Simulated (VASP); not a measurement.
# EuCd2Sb2 (P-3m1) in VASP: single point with PBE+U

Aim: the single point of EuCd2Sb2 with PBE+U.

Program: VASP 6.6.1. These are calculated values, not measurements. Logs are shortened: lines on timing, memory, paths and dates and some standing lists are left out, and cuts for length are marked.

**1. The structure**

The structure is trigonal, space group P-3m1 (No. 164). The conventional cell has a = 4.744 Å, b = 4.744 Å, c = 7.705 Å, α = 90.00°, β = 90.00°, γ = 120.00°. Eu (site symmetry -3m) has 6 Sb at 3.33 Å as nearest neighbours. Around Cd (site symmetry 3m) lie 4 Sb at 2.89 to 3.00 Å. Sb (site symmetry 3m) is surrounded by 4 Cd at 2.89 to 3.00 Å.

The cell is a database's computed one.

**2. Single point, PBE+U, collinear spin, typed start**

File INCAR:

```
ALGO = Normal ; EDIFF = 1E-6
ENCUT = 520 ; GGA = PE
ISIF = 2 ; ISMEAR = 0
ISPIN = 2 ; LASPH = True
LCHARG = False ; LDAU = True
LDAUJ = 0 0 0 ; LDAUL = 3 -1 -1
LDAUPRINT = 1 ; LDAUTYPE = 2
LDAUU = 6 0 0 ; LMAXMIX = 6
LORBIT = 11 ; LREAL = False
LWAVE = False ; MAGMOM = 7 0 0 0 0
NBANDS = 38 ; NELM = 150
PREC = Accurate ; SIGMA = 0.05
```

File KPOINTS:

```
k-points
0
Gamma
  6 6 4
```

File POSCAR:

```
EuCd2Sb2
1.0
    4.7439215846      0.0000000000      0.0000000000
   -2.3719607923      4.1083566058      0.0000000000
    0.0000000000      0.0000000000      7.7045181700
Eu Cd Sb
1 2 2
Direct
    0.0000000000      0.0000000000      0.0000000000
    0.6666666700      0.3333333300      0.3653041900
    0.3333333300      0.6666666700      0.6346958100
    0.6666666700      0.3333333300      0.7544120900
    0.3333333300      0.6666666700      0.2455879100
```

Potentials or basis: VASP PAW PBE potentials, release 64 (Eu, Cd, Sb).

On the command line:

```console
> cat potpaw_PBE.64/Eu/POTCAR potpaw_PBE.64/Cd/POTCAR potpaw_PBE.64/Sb/POTCAR > POTCAR
> mpirun -np 1 vasp_std > vasp.out
```

OUTCAR:

```text
EDIFF = 1E-6
   ENCUT = 520
   GGA = PE
   ISIF = 2
   ISMEAR = 0
   ISPIN = 2
   LASPH = True
   LORBIT = 11
   LREAL = False
   NELM = 150
   PREC = Accurate

 ion  position               nearest neighbor table
   1  0.000  0.000  0.000-   4 3.33   5 3.33   5 3.33   4 3.33   4 3.33   5 3.33
   2  0.667  0.333  0.365-   5 2.89   5 2.89   5 2.89   4 3.00   3 3.44   3 3.44   3 3.44
   3  0.333  0.667  0.635-   4 2.89   4 2.89   4 2.89   5 3.00   2 3.44   2 3.44   2 3.44
   4  0.667  0.333  0.754-   3 2.89   3 2.89   3 2.89   2 3.00   1 3.33   1 3.33   1 3.33
   5  0.333  0.667  0.246-   2 2.89   2 2.89   2 2.89   3 3.00   1 3.33   1 3.33   1 3.33

  LATTYP: Found a hexagonal cell.
 ALAT       =     4.7439215846
 C/A-ratio  =     1.6240821086

  Lattice vectors:

 A1 = (   4.7439215846,   0.0000000000,   0.0000000000)
 A2 = (  -2.3719607923,   4.1083566058,   0.0000000000)
 A3 = (   0.0000000000,   0.0000000000,   7.7045181700)

Analysis of symmetry for initial positions (statically):
=====================================================================
 Subroutine PRICEL returns:
 Original cell was already a primitive cell.

 Routine SETGRP: Setting up the symmetry group for a
 hexagonal supercell.

 Subroutine GETGRP returns: Found 12 space group operations
 (whereof 12 operations were pure point group operations)
 out of a pool of 24 trial point group operations.

The static configuration has the point symmetry D_3d.

Analysis of symmetry for dynamics (positions and initial velocities):
=====================================================================
 Subroutine PRICEL returns:
 Original cell was already a primitive cell.

 Routine SETGRP: Setting up the symmetry group for a
 hexagonal supercell.

 Subroutine GETGRP returns: Found 12 space group operations
 (whereof 12 operations were pure point group operations)
 out of a pool of 24 trial point group operations.

The dynamic configuration has the point symmetry D_3d.

Analysis of structural, dynamic, and magnetic symmetry:
=====================================================================
 Subroutine PRICEL returns:
 Original cell was already a primitive cell.

 Routine SETGRP: Setting up the symmetry group for a
 hexagonal supercell.

 Subroutine GETGRP returns: Found 12 space group operations
 (whereof 12 operations were pure point group operations)
 out of a pool of 24 trial point group operations.

The overall configuration has the point symmetry D_3d.

 Subroutine INISYM returns: Found 12 space group operations
 (whereof 12 operations are pure point group operations),
 and found     1 'primitive' translations

----------------------------------------------------------------------------------------

                                     Primitive cell

  volume of cell :     150.1589

[... 150 lines left out ...]
spin component  2

  0.0009 -0.0000 -0.0000  0.0007 -0.0000 -0.0000  0.0000
 -0.0000  0.0014 -0.0000  0.0000 -0.0002  0.0000  0.0000
 -0.0000 -0.0000  0.0006 -0.0000 -0.0000 -0.0002 -0.0000
  0.0007  0.0000 -0.0000  0.0006 -0.0000 -0.0000  0.0000
 -0.0000 -0.0002 -0.0000 -0.0000  0.0006 -0.0000 -0.0000
 -0.0000  0.0000 -0.0002 -0.0000 -0.0000  0.0014 -0.0000
  0.0000  0.0000 -0.0000  0.0000 -0.0000 -0.0000  0.0005

 occupancies and eigenvectors

  o =  0.0001  v =  0.0000  0.0000  0.0000  0.0000  0.0000  0.0000  0.0000 -0.6493 -0.0000 -0.0000  0.7606 -0.0000  0.0000  0.0000      0.0000  0.0000  0.0000  0.0000  0.0000  0.0000  0.0000  0.0000  0.0000  0.0000  0.0000  0.0000  0.0000  0.0000
  o =  0.0005  v =  0.0000  0.0000  0.0000  0.0000  0.0000  0.0000  0.0000 -0.0000  0.0000  0.0000 -0.0000  0.0000  0.0000  1.0000      0.0000  0.0000  0.0000  0.0000  0.0000  0.0000  0.0000  0.0000  0.0000  0.0000  0.0000  0.0000  0.0000  0.0000
  o =  0.0005  v =  0.0000  0.0000  0.0000  0.0000  0.0000  0.0000  0.0000 -0.0000 -0.0007 -0.9717 -0.0000 -0.0030 -0.2363  0.0000      0.0000  0.0000  0.0000  0.0000  0.0000  0.0000  0.0000  0.0000  0.0000  0.0000  0.0000  0.0000  0.0000  0.0000
  o =  0.0005  v =  0.0000  0.0000  0.0000  0.0000  0.0000  0.0000  0.0000 -0.0000  0.2363 -0.0030 -0.0000  0.9717 -0.0007 -0.0000      0.0000  0.0000  0.0000  0.0000  0.0000  0.0000  0.0000  0.0000  0.0000  0.0000  0.0000  0.0000  0.0000  0.0000
  o =  0.0014  v =  0.0000  0.0000  0.0000  0.0000  0.0000  0.0000  0.0000  0.0000 -0.0288 -0.2362  0.0000  0.0070  0.9713 -0.0000      0.0000  0.0000  0.0000  0.0000  0.0000  0.0000  0.0000  0.0000  0.0000  0.0000  0.0000  0.0000  0.0000  0.0000
  o =  0.0014  v =  0.0000  0.0000  0.0000  0.0000  0.0000  0.0000  0.0000 -0.0000 -0.9713  0.0070 -0.0000  0.2362 -0.0288 -0.0000      0.0000  0.0000  0.0000  0.0000  0.0000  0.0000  0.0000  0.0000  0.0000  0.0000  0.0000  0.0000  0.0000  0.0000
  o =  0.0014  v =  0.0000  0.0000  0.0000  0.0000  0.0000  0.0000  0.0000  0.7606  0.0000  0.0000  0.6493 -0.0000 -0.0000  0.0000      0.0000  0.0000  0.0000  0.0000  0.0000  0.0000  0.0000  0.0000  0.0000  0.0000  0.0000  0.0000  0.0000  0.0000
  o =  0.9748  v = -0.0000  0.0000  0.6297 -0.0000 -0.0000 -0.7768 -0.0000  0.0000  0.0000  0.0000  0.0000  0.0000  0.0000  0.0000      0.0000  0.0000  0.0000  0.0000  0.0000  0.0000  0.0000  0.0000  0.0000  0.0000  0.0000  0.0000  0.0000  0.0000
  o =  0.9748  v = -0.0000 -0.7768  0.0000 -0.0000  0.6297 -0.0000  0.0000  0.0000  0.0000  0.0000  0.0000  0.0000  0.0000  0.0000      0.0000  0.0000  0.0000  0.0000  0.0000  0.0000  0.0000  0.0000  0.0000  0.0000  0.0000  0.0000  0.0000  0.0000
  o =  0.9753  v =  0.8782 -0.0000  0.0000  0.4783  0.0000 -0.0000  0.0000  0.0000  0.0000  0.0000  0.0000  0.0000  0.0000  0.0000      0.0000  0.0000  0.0000  0.0000  0.0000  0.0000  0.0000  0.0000  0.0000  0.0000  0.0000  0.0000  0.0000  0.0000
  o =  0.9779  v =  0.0000 -0.0000 -0.7768 -0.0000 -0.0000 -0.6297  0.0000  0.0000  0.0000  0.0000  0.0000  0.0000  0.0000  0.0000      0.0000  0.0000  0.0000  0.0000  0.0000  0.0000  0.0000  0.0000  0.0000  0.0000  0.0000  0.0000  0.0000  0.0000
  o =  0.9779  v = -0.0000 -0.6297  0.0000 -0.0000 -0.7768  0.0000 -0.0000  0.0000  0.0000  0.0000  0.0000  0.0000  0.0000  0.0000      0.0000  0.0000  0.0000  0.0000  0.0000  0.0000  0.0000  0.0000  0.0000  0.0000  0.0000  0.0000  0.0000  0.0000
  o =  0.9784  v =  0.0000  0.0000 -0.0000 -0.0000  0.0000 -0.0000 -1.0000  0.0000  0.0000  0.0000  0.0000  0.0000  0.0000  0.0000      0.0000  0.0000  0.0000  0.0000  0.0000  0.0000  0.0000  0.0000  0.0000  0.0000  0.0000  0.0000  0.0000  0.0000
  o =  0.9788  v = -0.4783 -0.0000 -0.0000  0.8782 -0.0000 -0.0000 -0.0000  0.0000  0.0000  0.0000  0.0000  0.0000  0.0000  0.0000      0.0000  0.0000  0.0000  0.0000  0.0000  0.0000  0.0000  0.0000  0.0000  0.0000  0.0000  0.0000  0.0000  0.0000

 number of electron      50.9999997 magnetization       6.9945860

 Free energy of the ion-electron system (eV)
  ---------------------------------------------------
  ext. energy  EPLUGINS =         0.00000000
  ---------------------------------------------------
  free energy    TOTEN  =       -23.06134976 eV

  energy without entropy =      -23.06060471  energy(sigma->0) =      -23.06097724

 E-fermi :   3.9198     XC(G=0):  -9.4784

 val. band max:        3.9178612598   @ k =   0.0000   0.0000   0.5000
 cond. band min:       3.9529023930   @ k =   0.0000   0.0000   0.5000
 fundamental gap:      0.0350411332
 Fermi energy:         3.9198250499

 spin component 1

 k-point     1 :       0.0000    0.0000    0.0000
  band No.  band energies     occupation
      1     -36.6108      1.00000
      2     -15.6289      1.00000
      3     -15.5454      1.00000
      4     -15.5454      1.00000
      5      -6.3539      1.00000
      6      -5.9791      1.00000
[... 949 lines left out ...]
     36       8.2580      0.00000
     37       8.2580      0.00000
 Fermi energy:         3.9198250499

 spin component 2

 k-point     1 :       0.0000    0.0000    0.0000
  band No.  band energies     occupation
      1     -33.4529      1.00000
      2     -13.3835      1.00000
      3     -13.2686      1.00000
      4     -13.2686      1.00000
      5      -6.3527      1.00000
      6      -5.9716      1.00000
[... 949 lines left out ...]
     36      11.4302      0.00000
     37      12.0140      0.00000
 [bands above 37 left out]

------------------------ aborting loop because EDIFF is reached ----------------------------------------

  FORCE on cell =-STRESS in cart. coord.  units (eV):
  Direction    XX          YY          ZZ          XY          YZ          ZX
  --------------------------------------------------------------------------------------
  -------------------------------------------------------------------------------------
  Total        1.3016211      1.3016211      1.1006446     -0.0000000     -0.0000000      0.0000000
  in kB       13.8881383     13.8881383     11.7437434     -0.0000000     -0.0000000      0.0000000
  external PRESSURE =      13.1733400 kB  Pullay stress =       0.0000000 kB

 VOLUME and BASIS-vectors are now :
 -----------------------------------------------------------------------------
  energy-cutoff  :      520.00
  volume of cell :      150.16
      direct lattice vectors                 reciprocal lattice vectors
     4.743921585  0.000000000  0.000000000     0.210796064  0.121703165  0.000000000
    -2.371960792  4.108356606  0.000000000     0.000000000  0.243406329  0.000000000
     0.000000000  0.000000000  7.704518170     0.000000000  0.000000000  0.129793970

 POSITION                                       TOTAL-FORCE (eV/Angst)
 -----------------------------------------------------------------------------------
      0.00000      0.00000      0.00000        -0.000000      0.000000      0.000000
      2.37196      1.36945      2.81449        -0.000000      0.000000      0.019075
     -0.00000      2.73890      4.89003         0.000000     -0.000000     -0.019075
      2.37196      1.36945      5.81238        -0.000000      0.000000      0.042349
     -0.00000      2.73890      1.89214         0.000000     -0.000000     -0.042349
 -----------------------------------------------------------------------------------
    total drift:                               -0.000000     -0.000000     -0.000000

  FREE ENERGIE OF THE ION-ELECTRON SYSTEM (eV)
  ---------------------------------------------------
  free  energy   TOTEN  =       -23.0613497592 eV

  energy  without entropy=      -23.0606047123  energy(sigma->0) =      -23.06097724

 total charge

# of ion       s       p       d       f       tot
--------------------------------------------------
    1        2.030   5.769   0.248   6.836  14.883
    2        0.479   0.302   9.513   0.000  10.295
    3        0.479   0.302   9.513   0.000  10.295
    4        1.127   1.360   0.015   0.000   2.502
    5        1.127   1.360   0.015   0.000   2.502
--------------------------------------------------
tot          5.243   9.093  19.304   6.836  40.477

 magnetization (x)

# of ion       s       p       d       f       tot
--------------------------------------------------
    1       -0.014  -0.118   0.050   6.825   6.743
    2       -0.002  -0.004  -0.001   0.000  -0.006
    3       -0.002  -0.004  -0.001   0.000  -0.006
    4       -0.004  -0.019   0.001   0.000  -0.022
    5       -0.004  -0.019   0.001   0.000  -0.022
--------------------------------------------------
tot         -0.025  -0.163   0.050   6.825   6.687
```

It took 4.3 min on 1 thread of AMD EPYC 9R45 (Zen 5), shared host; peak memory 0.44 GiB.

What came out:

- Free energy: -23.0613 eV
- Pressure: 1.3 GPa
- Largest force: 0.042 eV/Å
- Band gap on the k mesh: none (metal or under the smearing width)
- Net moment: 6.99 μB per cell
- Site moments: Eu +6.74; Cd -0.01; Sb -0.02 μB
- Valence electrons inside the program's atomic spheres: Eu 14.88; Cd 10.29; Sb 2.50

Forces in eV/Å, atoms in the order of the input:
```
Eu   0.000  0.000  0.000
Cd   0.000  0.000  0.019
Cd   0.000  0.000 -0.019
Sb   0.000  0.000  0.042
Sb   0.000  0.000 -0.042
```

Levels at points of the mesh, in eV from the Fermi level:
Spin up:
```tsv
k point	band 27	band 28	band 29	band 30	band 31	band 32
(0.00, 0.00, 0.00)	-0.10	0.17	0.17	0.35	0.56	1.64
(0.50, 0.00, 0.00)	-1.47	-1.46	-1.36	0.28	2.19	2.20
(0.00, 0.00, 0.50)	-1.08	-0.48	-0.48	0.00	1.36	1.90
(0.50, 0.00, 0.50)	-1.50	-0.88	-0.74	0.74	1.23	1.30
```
Spin down:
```csv
k point,band 19,band 20,band 21,band 22,band 23,band 24,band 25,band 26
"(0.00, 0.00, 0.00)",-1.36,-0.33,0.00,0.00,0.31,0.66,2.07,2.29
"(0.50, 0.00, 0.00)",-2.56,-2.04,-2.01,-1.37,0.48,2.29,2.49,4.25
"(0.00, 0.00, 0.50)",-0.94,-0.94,-0.70,-0.70,0.03,1.37,2.35,2.35
"(0.50, 0.00, 0.50)",-2.23,-2.23,-1.05,-0.91,1.06,1.31,1.46,2.04
```

Eigenvalues of the final occupation matrices:
| site | spin | trace | eigenvalues |
| --- | --- | --- | --- |
| site 1 f | 1 | 6.84 | 0.97 0.97 0.98 0.98 0.98 0.98 0.98 |
| site 1 f | 2 | 0.01 | 0.00 0.00 0.00 0.00 0.00 0.00 0.00 |

Caveat: spin-orbit coupling is left out, which moves the levels of the heavy elements; a cell with one magnetic atom can't hold antiferromagnetic order, which such compounds often take. The state reached can hang on the start; a lower one may exist.
